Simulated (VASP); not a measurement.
# Li2CoCl4 (Cmmm) in VASP: single point with PBEsol+U

Aim: the single point of Li2CoCl4 with PBEsol+U.

Program: VASP 6.6.1. These are calculated values, not measurements. Logs are shortened: lines on timing, memory, paths and dates and some standing lists are left out, and cuts for length are marked.

**1. The cell of the first run**

Symmetry: Cmmm, No. 65, orthorhombic system. The conventional cell has a = 7.238 Å, b = 9.831 Å, c = 3.589 Å, α = 90.00°, β = 90.00°, γ = 90.00°. Within 3.3 Å of Li (site symmetry 2/m) lie 6 Cl at 2.46 to 2.55 Å. Co (site symmetry mmm) has 6 Cl at 2.30 to 2.44 Å within 3.0 Å. Cl (site symmetry 2mm) has 2 Co at 2.44 Å and 2 Li at 2.46 Å and 5 Cl at 3.31 to 3.35 Å within 3.4 Å. Within 3.0 Å of Cl (site symmetry m2m) lie 1 Co at 2.30 Å and 4 Li at 2.55 Å.

**2. Single point, PBEsol+U, collinear spin, antiferromagnetic start**

INCAR

```
  PREC = Accurate
  ENCUT = 520
  EDIFF = 1E-7
  ISMEAR = -1
  SIGMA = 0.1
  LREAL = F
  LASPH = T
  NELM = 150
  ALGO = Normal
  ISIF = 2
  LWAVE = F
  LCHARG = F
  ISPIN = 2
  MAGMOM = 0 0 0 0 2.79 -2.79 0.1 -0.1 -0.05 0.05 0.1 -0.1 -0.05 0.05
  LORBIT = 11
  LMAXMIX = 4
  LDAU = T
  LDAUTYPE = 2
  LDAUL = -1 2 -1
  LDAUU = 0 3.5 0
  LDAUJ = 0 0 0
  LDAUPRINT = 1
  GGA = PS
  NBANDS = 60
  KPAR = 4
```

KPOINTS

```
Automatic mesh
0
Gamma
  3 6 8
```

POSCAR

```
Li2CoCl4
1.0
    7.2384434800     -9.8311357800      0.0000000000
    7.2384434800      0.0000000000      0.0000000000
    0.0000000000      0.0000000000      3.5894800800
Li Co Cl
4 2 8
Direct
    0.2500000000      0.0000000000      0.5000000000
    0.7500000000      0.0000000000      0.5000000000
    0.7500000000      0.5000000000      0.5000000000
    0.2500000000      0.5000000000      0.5000000000
    0.0000000000      0.0000000000      0.0000000000
    0.5000000000      0.0000000000      0.0000000000
    0.0000000000      0.7713001700      0.5000000000
    0.5000000000      0.7713001700      0.5000000000
    0.2664696000      0.2335304000      0.0000000000
    0.7664696000      0.2335304000      0.0000000000
    0.0000000000      0.2286998300      0.5000000000
    0.5000000000      0.2286998300      0.5000000000
    0.7335304000      0.7664696000      0.0000000000
    0.2335304000      0.7664696000      0.0000000000
```

Potentials or basis: VASP PAW PBE potentials, release 64 (Li_sv, Co, Cl).

On the command line:

```console
cat potpaw_PBE.64/Li_sv/POTCAR potpaw_PBE.64/Co/POTCAR potpaw_PBE.64/Cl/POTCAR > POTCAR
mpirun -np 4 vasp_std > vasp.out
```

OUTCAR:

```text
PREC = Accurate
   ENCUT = 520
   EDIFF = 1E-7
   ISMEAR = -1
   LREAL = F
   LASPH = T
   NELM = 150
   ISIF = 2
   ISPIN = 2
   LORBIT = 11
   GGA = PS

 ion  position               nearest neighbor table
   1  0.250  0.000  0.500-   8 2.46  11 2.46   9 2.55  14 2.55   9 2.55  14 2.55
   2  0.750  0.000  0.500-   7 2.46  12 2.46  10 2.55  13 2.55  10 2.55  13 2.55
   3  0.750  0.500  0.500-   8 2.46  11 2.46  10 2.55  13 2.55  10 2.55  13 2.55
   4  0.250  0.500  0.500-   7 2.46  12 2.46   9 2.55  14 2.55   9 2.55  14 2.55
   5  0.000  0.000  0.000-  10 2.30  14 2.30  11 2.44   7 2.44   7 2.44  11 2.44
   6  0.500  0.000  0.000-   9 2.30  13 2.30  12 2.44   8 2.44   8 2.44  12 2.44
   7  0.000  0.771  0.500-   5 2.44   5 2.44   2 2.46   4 2.46
   8  0.500  0.771  0.500-   6 2.44   6 2.44   1 2.46   3 2.46
   9  0.266  0.234  0.000-   6 2.30   4 2.55   1 2.55   1 2.55   4 2.55
  10  0.766  0.234  0.000-   5 2.30   3 2.55   2 2.55   2 2.55   3 2.55
  11  0.000  0.229  0.500-   5 2.44   5 2.44   1 2.46   3 2.46
  12  0.500  0.229  0.500-   6 2.44   6 2.44   2 2.46   4 2.46
  13  0.734  0.766  0.000-   6 2.30   3 2.55   2 2.55   2 2.55   3 2.55
  14  0.234  0.766  0.000-   5 2.30   4 2.55   1 2.55   1 2.55   4 2.55

  LATTYP: Found a simple orthorhombic cell.
 ALAT       =     3.5894800800
 B/A-ratio  =     2.0165715699
 C/A-ratio  =     2.7388745893

  Lattice vectors:

 A1 = (   0.0000000000,   0.0000000000,  -3.5894800800)
 A2 = (   7.2384434800,   0.0000000000,   0.0000000000)
 A3 = (   0.0000000000,  -9.8311357800,   0.0000000000)

Analysis of symmetry for initial positions (statically):
=====================================================================
 Subroutine PRICEL returns following result:

  LATTYP: Found a base centered orthorhombic cell.
 ALAT       =     7.2384434800
 B/A-ratio  =     1.3581836768
 C/A-ratio  =     0.4958911526
[... 12 lines left out ...]
 Subroutine GETGRP returns: Found  8 space group operations
 (whereof  8 operations were pure point group operations)
 out of a pool of  8 trial point group operations.

The static configuration has the point symmetry D_2h.

Analysis of symmetry for dynamics (positions and initial velocities):
=====================================================================
 Subroutine PRICEL returns following result:

  LATTYP: Found a base centered orthorhombic cell.
 ALAT       =     7.2384434800
 B/A-ratio  =     1.3581836768
 C/A-ratio  =     0.4958911526
[... 12 lines left out ...]
 Subroutine GETGRP returns: Found  8 space group operations
 (whereof  8 operations were pure point group operations)
 out of a pool of  8 trial point group operations.

The dynamic configuration has the point symmetry D_2h.

Analysis of structural, dynamic, and magnetic symmetry:
=====================================================================
 Subroutine PRICEL returns following result:

  LATTYP: Found a base centered orthorhombic cell.
 ALAT       =     7.2384434800
 B/A-ratio  =     1.3581836768
 C/A-ratio  =     0.4958911526
[... 12 lines left out ...]
 Subroutine GETGRP returns: Found  8 space group operations
 (whereof  8 operations were pure point group operations)
 out of a pool of  8 trial point group operations.

The overall configuration has the point symmetry D_2h.

 Subroutine INISYM returns: Found  8 space group operations
 (whereof  8 operations are pure point group operations),
 and found     2 'primitive' translations

----------------------------------------------------------------------------------------

                                     Primitive cell

  volume of cell :     127.7175

  direct lattice vectors                    reciprocal lattice vectors
    -3.619221740  4.915567890  0.000000000    -0.138151248  0.101717647  0.000000000
    -3.619221740 -4.915567890  0.000000000    -0.138151248 -0.101717647  0.000000000
     0.000000000  0.000000000  3.589480080     0.000000000  0.000000000  0.278591879

  length of vectors
     6.104225887  6.104225887  3.589480080     0.171558291  0.171558291  0.278591879

  position of ions in fractional coordinates (direct lattice)
     0.500000000  0.000000000  0.500000000
     0.000000000  0.500000000  0.500000000
     0.000000000  0.000000000  0.000000000
[... 156 lines left out ...]
  o =  0.9487  v =  0.0000  0.0000  0.0000  0.0000  0.0000  1.0000  0.0000  0.0000  0.0000  0.0000      0.0000  0.0000  0.0000  0.0000  0.0000  0.0000  0.0000  0.0000  0.0000  0.0000
  o =  0.9580  v =  0.0000 -1.0000  0.0000  0.0000 -0.0000  0.0000  0.0000  0.0000  0.0000  0.0000      0.0000  0.0000  0.0000  0.0000  0.0000  0.0000  0.0000  0.0000  0.0000  0.0000
  o =  0.9584  v =  1.0000  0.0000  0.0000  0.0000  0.0000  0.0000  0.0000  0.0000  0.0000  0.0000      0.0000  0.0000  0.0000  0.0000  0.0000  0.0000  0.0000  0.0000  0.0000  0.0000
  o =  0.9625  v =  0.0000 -0.0000 -0.8415 -0.0000  0.5403  0.0000  0.0000  0.0000  0.0000  0.0000      0.0000  0.0000  0.0000  0.0000  0.0000  0.0000  0.0000  0.0000  0.0000  0.0000
  o =  0.9965  v =  0.0000  0.0000 -0.0000  1.0000  0.0000  0.0000  0.0000  0.0000  0.0000  0.0000      0.0000  0.0000  0.0000  0.0000  0.0000  0.0000  0.0000  0.0000  0.0000  0.0000
  o =  1.0044  v =  0.0000  0.0000  0.5403  0.0000  0.8415  0.0000  0.0000  0.0000  0.0000  0.0000      0.0000  0.0000  0.0000  0.0000  0.0000  0.0000  0.0000  0.0000  0.0000  0.0000

atom =   6  type =  2  l = 2

 onsite density matrix

spin component  1

  0.9487  0.0000 -0.0000 -0.0000 -0.0000
  0.0000  0.9479 -0.0000  0.0000  0.0000
 -0.0000 -0.0000  0.0697  0.0000  0.0659
 -0.0000  0.0000  0.0000  0.1806  0.0000
 -0.0000  0.0000  0.0659  0.0000  0.1292

spin component  2

  0.9584  0.0000  0.0000  0.0000 -0.0000
  0.0000  0.9580 -0.0000 -0.0000 -0.0000
  0.0000 -0.0000  0.9748  0.0000  0.0190
  0.0000 -0.0000  0.0000  0.9965  0.0000
 -0.0000 -0.0000  0.0190  0.0000  0.9922

 occupancies and eigenvectors

  o =  0.0272  v =  0.0000 -0.0000 -0.8401 -0.0000  0.5424  0.0000  0.0000  0.0000  0.0000  0.0000      0.0000  0.0000  0.0000  0.0000  0.0000  0.0000  0.0000  0.0000  0.0000  0.0000
  o =  0.1717  v =  0.0000 -0.0000  0.5424  0.0000  0.8401  0.0000  0.0000  0.0000  0.0000  0.0000      0.0000  0.0000  0.0000  0.0000  0.0000  0.0000  0.0000  0.0000  0.0000  0.0000
  o =  0.1806  v =  0.0000  0.0000  0.0000 -1.0000  0.0000  0.0000  0.0000  0.0000  0.0000  0.0000      0.0000  0.0000  0.0000  0.0000  0.0000  0.0000  0.0000  0.0000  0.0000  0.0000
  o =  0.9479  v =  0.0000  1.0000  0.0000 -0.0000  0.0000  0.0000  0.0000  0.0000  0.0000  0.0000      0.0000  0.0000  0.0000  0.0000  0.0000  0.0000  0.0000  0.0000  0.0000  0.0000
  o =  0.9487  v =  1.0000  0.0000  0.0000  0.0000  0.0000  0.0000  0.0000  0.0000  0.0000  0.0000      0.0000  0.0000  0.0000  0.0000  0.0000  0.0000  0.0000  0.0000  0.0000  0.0000
  o =  0.9580  v =  0.0000  0.0000  0.0000  0.0000  0.0000  0.0000 -1.0000 -0.0000 -0.0000  0.0000      0.0000  0.0000  0.0000  0.0000  0.0000  0.0000  0.0000  0.0000  0.0000  0.0000
  o =  0.9584  v =  0.0000  0.0000  0.0000  0.0000  0.0000  1.0000  0.0000  0.0000  0.0000  0.0000      0.0000  0.0000  0.0000  0.0000  0.0000  0.0000  0.0000  0.0000  0.0000  0.0000
  o =  0.9625  v =  0.0000  0.0000  0.0000  0.0000  0.0000  0.0000 -0.0000  0.8415 -0.0000 -0.5403      0.0000  0.0000  0.0000  0.0000  0.0000  0.0000  0.0000  0.0000  0.0000  0.0000
  o =  0.9965  v =  0.0000  0.0000  0.0000  0.0000  0.0000  0.0000  0.0000  0.0000 -1.0000  0.0000      0.0000  0.0000  0.0000  0.0000  0.0000  0.0000  0.0000  0.0000  0.0000  0.0000
  o =  1.0044  v =  0.0000  0.0000  0.0000  0.0000  0.0000  0.0000  0.0000  0.5403  0.0000  0.8415      0.0000  0.0000  0.0000  0.0000  0.0000  0.0000  0.0000  0.0000  0.0000  0.0000

 number of electron      86.0000039 magnetization      -0.0000000

 Free energy of the ion-electron system (eV)
  ---------------------------------------------------
  ext. energy  EPLUGINS =         0.00000000
  ---------------------------------------------------
  free energy    TOTEN  =       -54.31885654 eV

  energy without entropy =      -54.31873725  energy(sigma->0) =      -54.31879689

 E-fermi :   2.8610     XC(G=0):  -9.1861

 val. band max:        1.8692381349   @ k =   0.0000   0.5000   0.2500
 cond. band min:       3.7301151827   @ k =   0.3333   0.0000   0.0000
 fundamental gap:      1.8608770478
 Fermi energy:         2.8609669358

 spin component 1

 k-point     1 :       0.0000    0.0000    0.0000
  band No.  band energies     occupation
      1     -41.6805      1.00000
      2     -41.6804      1.00000
      3     -41.6794      1.00000
      4     -41.6792      1.00000
      5     -12.9495      1.00000
      6     -12.6942      1.00000
[... 2777 lines left out ...]
     54      10.2140      0.00000
     55      10.5708      0.00000

 [... further k-points ...]

 [bands above 55 left out]

------------------------ aborting loop because EDIFF is reached ----------------------------------------

  FORCE on cell =-STRESS in cart. coord.  units (eV):
  Direction    XX          YY          ZZ          XY          YZ          ZX
  --------------------------------------------------------------------------------------
  -------------------------------------------------------------------------------------
  Total        0.3753025      7.5041441     -1.0861631      0.0000000      0.0000000     -0.0000000
  in kB        2.3540278     47.0686041     -6.8127934      0.0000000      0.0000000     -0.0000000
  external PRESSURE =      14.2032795 kB  Pullay stress =       0.0000000 kB

 VOLUME and BASIS-vectors are now :
 -----------------------------------------------------------------------------
  energy-cutoff  :      520.00
  volume of cell :      255.44
      direct lattice vectors                 reciprocal lattice vectors
     7.238443480 -9.831135780  0.000000000     0.000000000 -0.101717647  0.000000000
     7.238443480  0.000000000  0.000000000     0.138151248  0.101717647  0.000000000
     0.000000000  0.000000000  3.589480080     0.000000000  0.000000000  0.278591879

 POSITION                                       TOTAL-FORCE (eV/Angst)
 -----------------------------------------------------------------------------------
      1.80961     -2.45778      1.79474         0.000000      0.000000     -0.000000
      5.42883     -7.37335      1.79474         0.000000      0.000000     -0.000000
      9.04805     -7.37335      1.79474         0.000000      0.000000     -0.000000
      5.42883     -2.45778      1.79474         0.000000     -0.000000     -0.000000
      0.00000      0.00000      0.00000         0.000000      0.000000     -0.000000
      3.61922     -4.91557      0.00000         0.000000     -0.000000     -0.000000
      5.58301      0.00000      1.79474        -0.153391      0.000000      0.000000
      9.20223     -4.91557      1.79474        -0.153391      0.000000      0.000000
      3.61922     -2.61970      0.00000        -0.000000      0.681758     -0.000000
      7.23844     -7.53527      0.00000        -0.000000      0.681758     -0.000000
      1.65543      0.00000      1.79474         0.153391     -0.000000     -0.000000
      5.27465     -4.91557      1.79474         0.153391     -0.000000     -0.000000
     10.85767     -7.21144      0.00000         0.000000     -0.681758     -0.000000
      7.23844     -2.29587      0.00000         0.000000     -0.681758     -0.000000
 -----------------------------------------------------------------------------------
    total drift:                                0.000000     -0.000000      0.000000

  FREE ENERGIE OF THE ION-ELECTRON SYSTEM (eV)
  ---------------------------------------------------
  free  energy   TOTEN  =       -54.3188565415 eV

  energy  without entropy=      -54.3187372481  energy(sigma->0) =      -54.31879689

 total charge

# of ion       s       p       d       tot
------------------------------------------
    1        2.009   0.041   0.000   2.050
    2        2.009   0.041   0.000   2.050
    3        2.009   0.041   0.000   2.050
    4        2.009   0.041   0.000   2.050
    5        0.321   0.378   7.132   7.832
    6        0.321   0.378   7.132   7.832
    7        1.587   3.533   0.000   5.119
    8        1.587   3.533   0.000   5.119
    9        1.582   3.558   0.000   5.141
   10        1.582   3.558   0.000   5.141
   11        1.587   3.533   0.000   5.119
   12        1.587   3.533   0.000   5.119
   13        1.582   3.558   0.000   5.141
   14        1.582   3.558   0.000   5.141
--------------------------------------------------
tot         21.354  29.285  14.265  64.904

 magnetization (x)

# of ion       s       p       d       tot
------------------------------------------
    1        0.000   0.000   0.000   0.000
    2        0.000   0.000   0.000   0.000
    3        0.000   0.000   0.000   0.000
    4        0.000   0.000   0.000   0.000
    5        0.016   0.012   2.602   2.630
    6       -0.016  -0.012  -2.602  -2.630
    7        0.006   0.089   0.000   0.095
    8       -0.006  -0.089   0.000  -0.095
    9       -0.003  -0.026   0.000  -0.029
   10        0.003   0.026   0.000   0.029
   11        0.006   0.089   0.000   0.095
   12       -0.006  -0.089   0.000  -0.095
   13       -0.003  -0.026   0.000  -0.029
   14        0.003   0.026   0.000   0.029
--------------------------------------------------
tot          0.000   0.000   0.000   0.000
```

Wall time 5.6 min (4 MPI ranks of Intel Xeon 6975P-C (Granite Rapids), shared host); peak memory 1 GiB.

What came out:

- Free energy: -54.3189 eV
- Largest force: 0.682 eV/Å
- Band gap on the k mesh: 1.86 eV
- Net moment: 0.00 μB per cell
- Site moments: Li +0.00; Co +2.63, -2.63; Cl +0.10, -0.10, -0.03, +0.03 (each value once) μB
- Valence electrons inside the program's atomic spheres: Li 2.05; Co 7.83; Cl 5.12, 5.14 (each value once)

Forces in eV/Å, atoms in the order of the input:
```
Li   0.000  0.000  0.000
Li   0.000  0.000  0.000
Li   0.000  0.000  0.000
Li   0.000  0.000  0.000
Co   0.000  0.000  0.000
Co   0.000  0.000  0.000
Cl  -0.153  0.000  0.000
Cl  -0.153  0.000  0.000
Cl   0.000  0.682  0.000
Cl   0.000  0.682  0.000
Cl   0.153  0.000  0.000
Cl   0.153  0.000  0.000
Cl   0.000 -0.682  0.000
Cl   0.000 -0.682  0.000
```

Eigenvalues of the final occupation matrices:
```tsv
site	spin	trace	eigenvalues
site 5 d	1	4.88	0.96 0.96 0.96 1.00 1.00
site 5 d	2	2.28	0.03 0.17 0.18 0.95 0.95
site 6 d	1	2.28	0.03 0.17 0.18 0.95 0.95
site 6 d	2	4.88	0.96 0.96 0.96 1.00 1.00
```

Caveat: the cutoff is under 1.25 times the usual one of these potentials, so pressure, stress and relaxed cells hold a basis-set (Pulay) error; the PAW data sets were made with another functional, which shifts forces and pressure a little; an odd mesh through Γ misses points on the zone boundary, where band edges can lie. The state reached can hang on the start; a lower one may exist.
